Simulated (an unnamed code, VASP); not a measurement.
# As2S3 (Orpiment): VASP beside the unnamed code

Wanted: the spread between two codes on one cell, functional and k mesh. The structure shown is the end of the unnamed-code relaxation below.

Calculated with the unnamed code; plane waves, with VASP 6.6.1 beside it; PBEsol.

**1. The structure**

The structure is monoclinic, space group P2_1/c (No. 14). The conventional cell has a = 4.087 Å, b = 9.577 Å, c = 12.160 Å, α = 90.00°, β = 109.13°, γ = 90.00°. Nearest to As lie 3 S at 2.29 to 2.31 Å. Nearest to As lie 3 S at 2.26 to 2.32 Å. S has 2 As at 2.26 to 2.29 Å nearest. S has 2 As at 2.29 to 2.32 Å nearest. Nearest to S lie 2 As at 2.31 to 2.32 Å. Farther neighbours and most contacts between anions are not listed.

**2. The unnamed code: relaxation, PBEsol**

The unnamed code runs on its default PAW (the set named soft_2) files.

This run makes the geometry at which the two programs are then compared.

input.yaml

```yaml
crystal:
  lattice:
    - [4.0771810792, 0.0, -0.0049778365]
    - [0.0, 9.5505725397, 0.0]
    - [-3.9601124425, 0.0, 11.5540549151]
  atoms:
    - { symbol: As, position: [0.3929254769, 0.191367719, 0.2622331696] }
    - { symbol: As, position: [0.6070745231, 0.691367719, 0.2377668304] }
    - { symbol: As, position: [0.6070745231, 0.808632281, 0.7377668304] }
    - { symbol: As, position: [0.3929254769, 0.308632281, 0.7622331696] }
    - { symbol: As, position: [0.1185824531, 0.3239751223, 0.4864616942] }
    - { symbol: As, position: [0.8814175469, 0.8239751223, 0.0135383058] }
    - { symbol: As, position: [0.8814175469, 0.6760248777, 0.5135383058] }
    - { symbol: As, position: [0.1185824531, 0.1760248777, 0.9864616942] }
    - { symbol: S, position: [0.9000955843, 0.1191423919, 0.3990823672] }
    - { symbol: S, position: [0.0999044157, 0.6191423919, 0.1009176328] }
    - { symbol: S, position: [0.0999044157, 0.8808576081, 0.6009176328] }
    - { symbol: S, position: [0.9000955843, 0.3808576081, 0.8990823672] }
    - { symbol: S, position: [0.3455923339, 0.4029907402, 0.3454203152] }
    - { symbol: S, position: [0.6544076661, 0.9029907402, 0.1545796848] }
    - { symbol: S, position: [0.6544076661, 0.5970092598, 0.6545796848] }
    - { symbol: S, position: [0.3455923339, 0.0970092598, 0.8454203152] }
    - { symbol: S, position: [0.5762960207, 0.2943537981, 0.1194833806] }
    - { symbol: S, position: [0.4237039793, 0.7943537981, 0.3805166194] }
    - { symbol: S, position: [0.4237039793, 0.7056462019, 0.8805166194] }
    - { symbol: S, position: [0.5762960207, 0.2056462019, 0.6194833806] }
kpoints:
  mp_grid: { grid: [6, 4, 2] }
hamiltonian:
  xc: pbesol
scf:
  occupations: { method: fixed }
output:
  forces: true
  stress: true
  eigenvalues: true
relax:
  adjacent_minimum: "off"
  f_tol: 0.001
  max_steps: 60
  cell: { stress_tol: 0.01, fix: [volume] }
```

Launch:

```sh
dft run input.yaml --threads 16 --pin off --max-ram 61440MiB --backend cuda --events-out ev --progress --plain --runs-dir out --max-vram 78GiB
```

Numbers of over 12 decimals in the logs are rounded to 6 here.

Output:

```text
Engine: dft, aarch64-unknown-linux-gnu
Pseudopotentials: kind: paw
Pseudopotential: As, paw, valence charge 15, recommended cutoff 420 eV (normal), As.paw
Pseudopotential: S, paw, valence charge 6, recommended cutoff 420 eV (normal), S.paw
Functional definition: PBEsol
  exchange = pbesol_x
  correlation = pbesol_c
concurrent solve slots: 12 of 16 are kept, ahead of what memory takes: no pass of the eigensolver takes more rounds on 12
device memory: the entry about to start is reckoned to put 15.9 GiB on a device that reports 116.7 GiB free (of which the cap on the GPU budget leaves the run 78.0 GiB)
GPU FFT provider: cuFFT
GPU libraries: cuBLAS 13.8.1, cuFFT 12.4.0, cuSOLVER 12.3.2
GPU matrix products: emulated (plane waves: as basis.precision tells), large ones in fixed point in workspaces of 1.00 GiB
[...]
Basis set: ecut = 420 eV, 8773 PW (Γ), exchange–correlation on 60×128×180 points (8 copies of the dense FFT grid, shifted against one another)
[...]
k-points: 24 of 48
[...]
- { symbol: S, position: [0.653079, 0.901440, 0.154739] }
    - { symbol: S, position: [0.653079, 0.598560, 0.654739] }
    - { symbol: S, position: [0.346921, 0.098560, 0.845261] }
    - { symbol: S, position: [0.576161, 0.293283, 0.119417] }
    - { symbol: S, position: [0.423839, 0.793283, 0.380583] }
    - { symbol: S, position: [0.423839, 0.706717, 0.880583] }
    - { symbol: S, position: [0.576161, 0.206717, 0.619417] }
```

Elapsed: 8 s, on 1 × NVIDIA GB200 (shared by up to 2 runs) with 16 threads of Arm Neoverse V2, shared host; peak memory 1.2 GiB.

**3. VASP: single point, PBEsol**

The same cell, functional and mesh now go to VASP, with its own data sets.

Lines of VASP's logs that name or quote its potential files are left out.

INCAR

```
SYSTEM = As2S3
PREC = Accurate
ENCUT = 500
EDIFF = 1E-06
NELM = 120
ISMEAR = 0
SIGMA = 0.01
LREAL = .FALSE.
ALGO = Normal
GGA = PS
NBANDS = 76
LORBIT = 11
LWAVE = .FALSE.
LCHARG = .FALSE.
ISIF = 2
LASPH = .TRUE.
GGA_COMPAT = .FALSE.
EFERMI = MIDGAP
KPAR = 4
```

POSCAR

```
As2S3
1.0
    4.0873793077      0.0000000000     -0.0051759574
    0.0000000000      9.5774160698      0.0000000000
   -3.9706536573      0.0000000000     11.4931429085
As S
8 12
Direct
    0.3964781917      0.1916031655      0.2624731154
    0.6035218083      0.6916031655      0.2375268846
    0.6035218083      0.8083968345      0.7375268846
    0.3964781917      0.3083968345      0.7624731154
    0.1212644626      0.3236823564      0.4860289762
    0.8787355374      0.8236823564      0.0139710238
    0.8787355374      0.6763176436      0.5139710238
    0.1212644626      0.1763176436      0.9860289762
    0.9015411680      0.1203678884      0.3992021053
    0.0984588320      0.6203678884      0.1007978947
    0.0984588320      0.8796321116      0.6007978947
    0.9015411680      0.3796321116      0.8992021053
    0.3469208552      0.4014400203      0.3452608547
    0.6530791448      0.9014400203      0.1547391453
    0.6530791448      0.5985599797      0.6547391453
    0.3469208552      0.0985599797      0.8452608547
    0.5761614217      0.2932831396      0.1194171815
    0.4238385783      0.7932831396      0.3805828185
    0.4238385783      0.7067168604      0.8805828185
    0.5761614217      0.2067168604      0.6194171815
```

KPOINTS

```
Automatic mesh
0
Gamma
6 4 2
0 0 0
```

PAW data sets: As and S (PBE family, release 64).

Launch:

```sh
mpirun -np 4 vasp_std
```

Output:

```text
[banner, memory and clock lines left out]
running    4 mpi-ranks, on    1 nodes
 distrk:  each k-point on    1 cores,    4 groups
 distr:  one band on    1 cores,    1 groups

 POSCAR found type information on POSCAR AsS
 POSCAR found :  2 types and      20 ions
|                                                                             |
|               ----> ADVICE to this user running VASP <----                  |
|                                                                             |
|     You have a (more or less) 'large supercell' and for larger cells it     |
|     might be more efficient to use real-space projection operators.         |
|     Therefore, try LREAL= Auto in the INCAR file.                           |
|     Mind: For very accurate calculation, you might also keep the            |
|     reciprocal projection scheme (i.e. LREAL=.FALSE.).                      |
|                                                                             |

|                                                                             |
|               ----> ADVICE to this user running VASP <----                  |
|                                                                             |
|     You enforced a specific xc type in the INCAR file but a different       |
|     [... a line on the potential file left out ...]
|     I HOPE YOU KNOW WHAT YOU ARE DOING!                                     |
|                                                                             |

 LDA part: xc-table for (Slater+PW92), standard interpolation
 POSCAR, INCAR and KPOINTS ok, starting setup
 FFT: planning ... GRIDC
 FFT: planning ... GRID_SOFT
 FFT: planning ... GRID
 WAVECAR not read
 entering main loop
       N       E                     dE             d eps       ncg     rms          rms(c)
DAV:   1     0.571426932678E+03    0.57143E+03   -0.45337E+04  3648   0.122E+03
DAV:   2    -0.411794539206E+02   -0.61261E+03   -0.58307E+03  4600   0.212E+02
DAV:   3    -0.965585437090E+02   -0.55379E+02   -0.54330E+02  4320   0.662E+01
DAV:   4    -0.982088944303E+02   -0.16504E+01   -0.16357E+01  4880   0.119E+01
DAV:   5    -0.982486238207E+02   -0.39729E-01   -0.39629E-01  4520   0.200E+00    0.254E+01
DAV:   6    -0.961908485867E+02    0.20578E+01   -0.35254E+00  4248   0.572E+00    0.175E+01
DAV:   7    -0.961010554954E+02    0.89793E-01   -0.18727E+00  4328   0.344E+00    0.195E+00
DAV:   8    -0.960657364264E+02    0.35319E-01   -0.13611E-01  4480   0.121E+00    0.122E+00
DAV:   9    -0.960653606679E+02    0.37576E-03   -0.32402E-02  4344   0.509E-01    0.309E-01
DAV:  10    -0.960648212575E+02    0.53941E-03   -0.24217E-03  4576   0.171E-01    0.145E-01
DAV:  11    -0.960648347867E+02   -0.13529E-04   -0.66501E-04  4480   0.838E-02    0.555E-02
DAV:  12    -0.960648359547E+02   -0.11680E-05   -0.66726E-05  4472   0.265E-02    0.426E-02
DAV:  13    -0.960648381219E+02   -0.21671E-05   -0.14476E-05  4808   0.116E-02    0.235E-02
DAV:  14    -0.960648392696E+02   -0.11477E-05   -0.27645E-06  3032   0.608E-03    0.786E-03
DAV:  15    -0.960648400581E+02   -0.78856E-06   -0.11732E-06  2592   0.316E-03
   1 F= -.96064840E+02 E0= -.96064840E+02  d E =0.000000E+00
```

OUTCAR, selected parts (step 3):

```text
ion  position               nearest neighbor table
   1  0.396  0.192  0.262-  13 2.29   9 2.29  17 2.31
   2  0.604  0.692  0.238-  14 2.29  10 2.29  18 2.31
   3  0.604  0.808  0.738-  15 2.29  11 2.29  19 2.31
   4  0.396  0.308  0.762-  16 2.29  12 2.29  20 2.31
   5  0.121  0.324  0.486-   9 2.26  20 2.32  13 2.32
   6  0.879  0.824  0.014-  10 2.26  19 2.32  14 2.32
   7  0.879  0.676  0.514-  11 2.26  18 2.32  15 2.32
   8  0.121  0.176  0.986-  12 2.26  17 2.32  16 2.32
   9  0.902  0.120  0.399-   5 2.26   1 2.29
  10  0.098  0.620  0.101-   6 2.26   2 2.29
  11  0.098  0.880  0.601-   7 2.26   3 2.29
  12  0.902  0.380  0.899-   8 2.26   4 2.29
  13  0.347  0.401  0.345-   1 2.29   5 2.32
  14  0.653  0.901  0.155-   2 2.29   6 2.32
  15  0.653  0.599  0.655-   3 2.29   7 2.32
  16  0.347  0.099  0.845-   4 2.29   8 2.32
  17  0.576  0.293  0.119-   1 2.31   8 2.32
  18  0.424  0.793  0.381-   2 2.31   7 2.32
  19  0.424  0.707  0.881-   3 2.31   6 2.32
  20  0.576  0.207  0.619-   4 2.31   5 2.32

  LATTYP: Found a simple monoclinic cell.
 ALAT       =     4.0873825849
 B/A-ratio  =     2.3431660411
 C/A-ratio  =     2.8107376062
 COS(beta)  =    -0.0088938953

 Subroutine GETGRP returns: Found  4 space group operations
 (whereof  2 operations were pure point group operations)

The static configuration has the point symmetry S_2 .
 The point group associated with its full space group is C_2h.

 Found     24 irreducible k-points:

   k-points           NKPTS =     24   k-points in BZ     NKDIM =     24   number of bands    NBANDS=     76

   dimension x,y,z NGX =    30 NGY =   70 NGZ =   90
   dimension x,y,z NGXF=    60 NGYF=  140 NGZF=  180

   ENCUT  =  500.0 eV  36.75 Ry    6.06 a.u.   7.45 17.46 22.17*2*pi/ulx,y,z

   NELECT =     112.0000    total number of electrons

 k-points in reciprocal lattice and weights: Automatic mesh
   0.00000000  0.00000000  0.00000000       0.021
   0.16666667  0.00000000  0.00000000       0.042
   0.33333333  0.00000000  0.00000000       0.042
   0.50000000  0.00000000  0.00000000       0.021
   0.00000000  0.25000000  0.00000000       0.042
   0.16666667  0.25000000  0.00000000       0.083
   0.33333333  0.25000000  0.00000000       0.083
   0.50000000  0.25000000  0.00000000       0.042
   0.00000000  0.50000000  0.00000000       0.021
[...]
0.33333333  0.50000000  0.50000000       0.042
   0.50000000  0.50000000  0.50000000       0.021

 average (electrostatic) potential at core
       1 -51.3393       2 -51.3393       3 -51.3393       4 -51.3393       5 -51.3906
       6 -51.3906       7 -51.3906       8 -51.3906       9 -87.7914      10 -87.7914
      11 -87.7914      12 -87.7914      13 -87.8836      14 -87.8836      15 -87.8836
      16 -87.8836      17 -87.7403      18 -87.7403      19 -87.7403      20 -87.7403

 E-fermi :   4.1748

 k-point     1 :       0.0000    0.0000    0.0000
  band No.  band energies     occupation
    ...
     52       2.6719      2.00000
     53       2.6754      2.00000
     54       2.7352      2.00000
     55       2.9537      2.00000
     56       3.1369      2.00000
     57       4.9586      0.00000
     58       5.3191      0.00000
     59       5.3627      0.00000
     60       5.5031      0.00000
     61       5.5623      0.00000
    ...

 k-point     2 :       0.1667    0.0000    0.0000
  band No.  band energies     occupation
    ...
     52       2.7161      2.00000
     53       2.8239      2.00000
     54       2.8573      2.00000
     55       2.9942      2.00000
     56       3.1042      2.00000
     57       5.1429      0.00000
     58       5.3948      0.00000
     59       5.4835      0.00000
     60       5.7846      0.00000
     61       5.8083      0.00000
    ...

 k-point     3 :       0.3333    0.0000    0.0000
  band No.  band energies     occupation
    ...
     52       2.5266      2.00000
     53       2.6453      2.00000
     54       2.8381      2.00000
     55       2.9990      2.00000
     56       3.3924      2.00000
     57       5.4894      0.00000
     58       5.9016      0.00000
     59       5.9490      0.00000
     60       5.9920      0.00000
     61       6.2903      0.00000
    ...

  Total       -0.0740116     -0.0031495     -0.0283247      0.0000000      0.0000000      0.0156972
  in kB       -0.2636747     -0.0112203     -0.1009099      0.0000000      0.0000000      0.0559231
  external PRESSURE =      -0.1252683 kB  Pullay stress =       0.0000000 kB

  energy-cutoff  :      500.00
  volume of cell :      449.72
      direct lattice vectors                 reciprocal lattice vectors
     4.087379308  0.000000000 -0.005175957     0.244762623  0.000000000  0.084560647
     0.000000000  9.577416070  0.000000000     0.000000000  0.104412296  0.000000000
    -3.970653657  0.000000000 11.493142908     0.000110229  0.000000000  0.087046484

 POSITION                                       TOTAL-FORCE (eV/Angst)
 -----------------------------------------------------------------------------------
      0.57837      1.83506      3.01459        -0.027043     -0.024907     -0.020324
      1.52369      6.62377      2.72681         0.027043     -0.024907      0.020324
     -0.46164      7.74235      8.47338         0.027043      0.024907      0.020324
     -1.40696      2.95364      8.76116        -0.027043      0.024907     -0.020324
     -1.43420      3.10004      5.58537        -0.021285      0.036105      0.022323
      3.53625      7.88875      0.15602         0.021285      0.036105     -0.022323
      1.55092      6.47738      5.90259         0.021285     -0.036105     -0.022323
     -3.41953      1.68867     11.33194        -0.021285     -0.036105      0.022323
      2.09985      1.15281      4.58342         0.009886     -0.035808      0.003290
      0.00221      5.94152      1.15797        -0.009886     -0.035808     -0.003290
     -1.98312      8.42460      6.90455        -0.009886      0.035808     -0.003290
      0.11452      3.63589     10.32999         0.009886      0.035808      0.003290
      0.04709      3.84476      3.96634         0.008323      0.028902     -0.005165
      2.05497      8.63347      1.77506        -0.008323      0.028902      0.005165
      0.06964      5.73266      7.52163        -0.008323     -0.028902      0.005165
     -1.93824      0.94395      9.71291         0.008323     -0.028902     -0.005165
      1.88083      2.80889      1.36950         0.027046      0.021961     -0.000335
      0.22123      7.59760      4.37190        -0.027046      0.021961      0.000335
     -1.76410      6.76852     10.11847        -0.027046     -0.021961      0.000335
     -0.10450      1.97981      7.11607         0.027046     -0.021961     -0.000335
 -----------------------------------------------------------------------------------
    total drift:                                0.000000     -0.000000      0.000000

  FREE ENERGIE OF THE ION-ELECTRON SYSTEM (eV)
  ---------------------------------------------------
  free  energy   TOTEN  =       -96.0648400581 eV

  energy  without entropy=      -96.0648400581  energy(sigma->0) =      -96.06484006

 total charge
# of ion       s       p       d       tot
------------------------------------------
    1        1.331   1.243   0.088   2.662
    2        1.331   1.243   0.088   2.662
    3        1.331   1.243   0.088   2.662
    4        1.331   1.243   0.088   2.662
    5        1.326   1.250   0.088   2.664
    6        1.326   1.250   0.088   2.664
    7        1.326   1.250   0.088   2.664
    8        1.326   1.250   0.088   2.664
    9        1.371   2.284   0.000   3.654
   10        1.371   2.284   0.000   3.654
   11        1.371   2.284   0.000   3.654
   12        1.371   2.284   0.000   3.654
   13        1.361   2.291   0.000   3.652
   14        1.361   2.291   0.000   3.652
   15        1.361   2.291   0.000   3.652
   16        1.361   2.291   0.000   3.652
   17        1.367   2.271   0.000   3.638
   18        1.367   2.271   0.000   3.638
   19        1.367   2.271   0.000   3.638
   20        1.367   2.271   0.000   3.638
--------------------------------------------------
tot         27.023  37.352   0.704  65.079

[... 3 further parts left out ...]
```

The gap is read on the k-mesh alone, so it is an upper bound where the band edges lie off the mesh.

**4. Differences**

Known differences besides the potentials themselves: fixed occupations in the unnamed code, narrow Gaussian smearing in VASP; the data sets hold 192 valence electrons in the unnamed code (on its default PAW (the set named soft_2) files) and 112 in VASP; the cutoff is 420 eV in the unnamed code and 500 eV in VASP; the unnamed code makes its cores anew for this functional, VASP keeps those of its PBE data sets. Total energies have different zeros and are not compared.

The two programs side by side:

| quantity | unnamed code | VASP | difference |
| --- | --- | --- | --- |
| pressure (GPa) | -0.18 | -0.01 | -0.17 |
| gap on the k mesh (eV) | 1.527 | 1.543 | -0.016 |

A gap on the mesh is an upper bound, since the band edges may lie between its points.

**5. Results**

```
difference in gap on the k mesh (single point, PBEsol) : -0.016 eV
```

**Reading.** The difference in gap on the k mesh is -0.016 eV (single point, PBEsol), within the 0.08 eV picked in this series as the mark of a large difference. The data sets hold unlike numbers of valence electrons (192 in the unnamed code and 112 in VASP), so part of the differences may come from the potentials. Such differences can come from data sets, numerical settings and the points named under the comparisons, not from the functional's error against experiment.

[Lines on the potential files, build, host, timing and source positions are cut from VASP's logs without a mark.]

[Logs are printed without paths, hosts, clocks, repeated set-up lines and the standing remarks that a program may print on its own settings, such as how far it seeks lower states.]

[Hosts, paths, dates, database ids (printed as entryN), source tags and the programs' standing remarks are cut or masked in the printed files.]

[VASP runs that did not converge can be left out without a line of their own.]
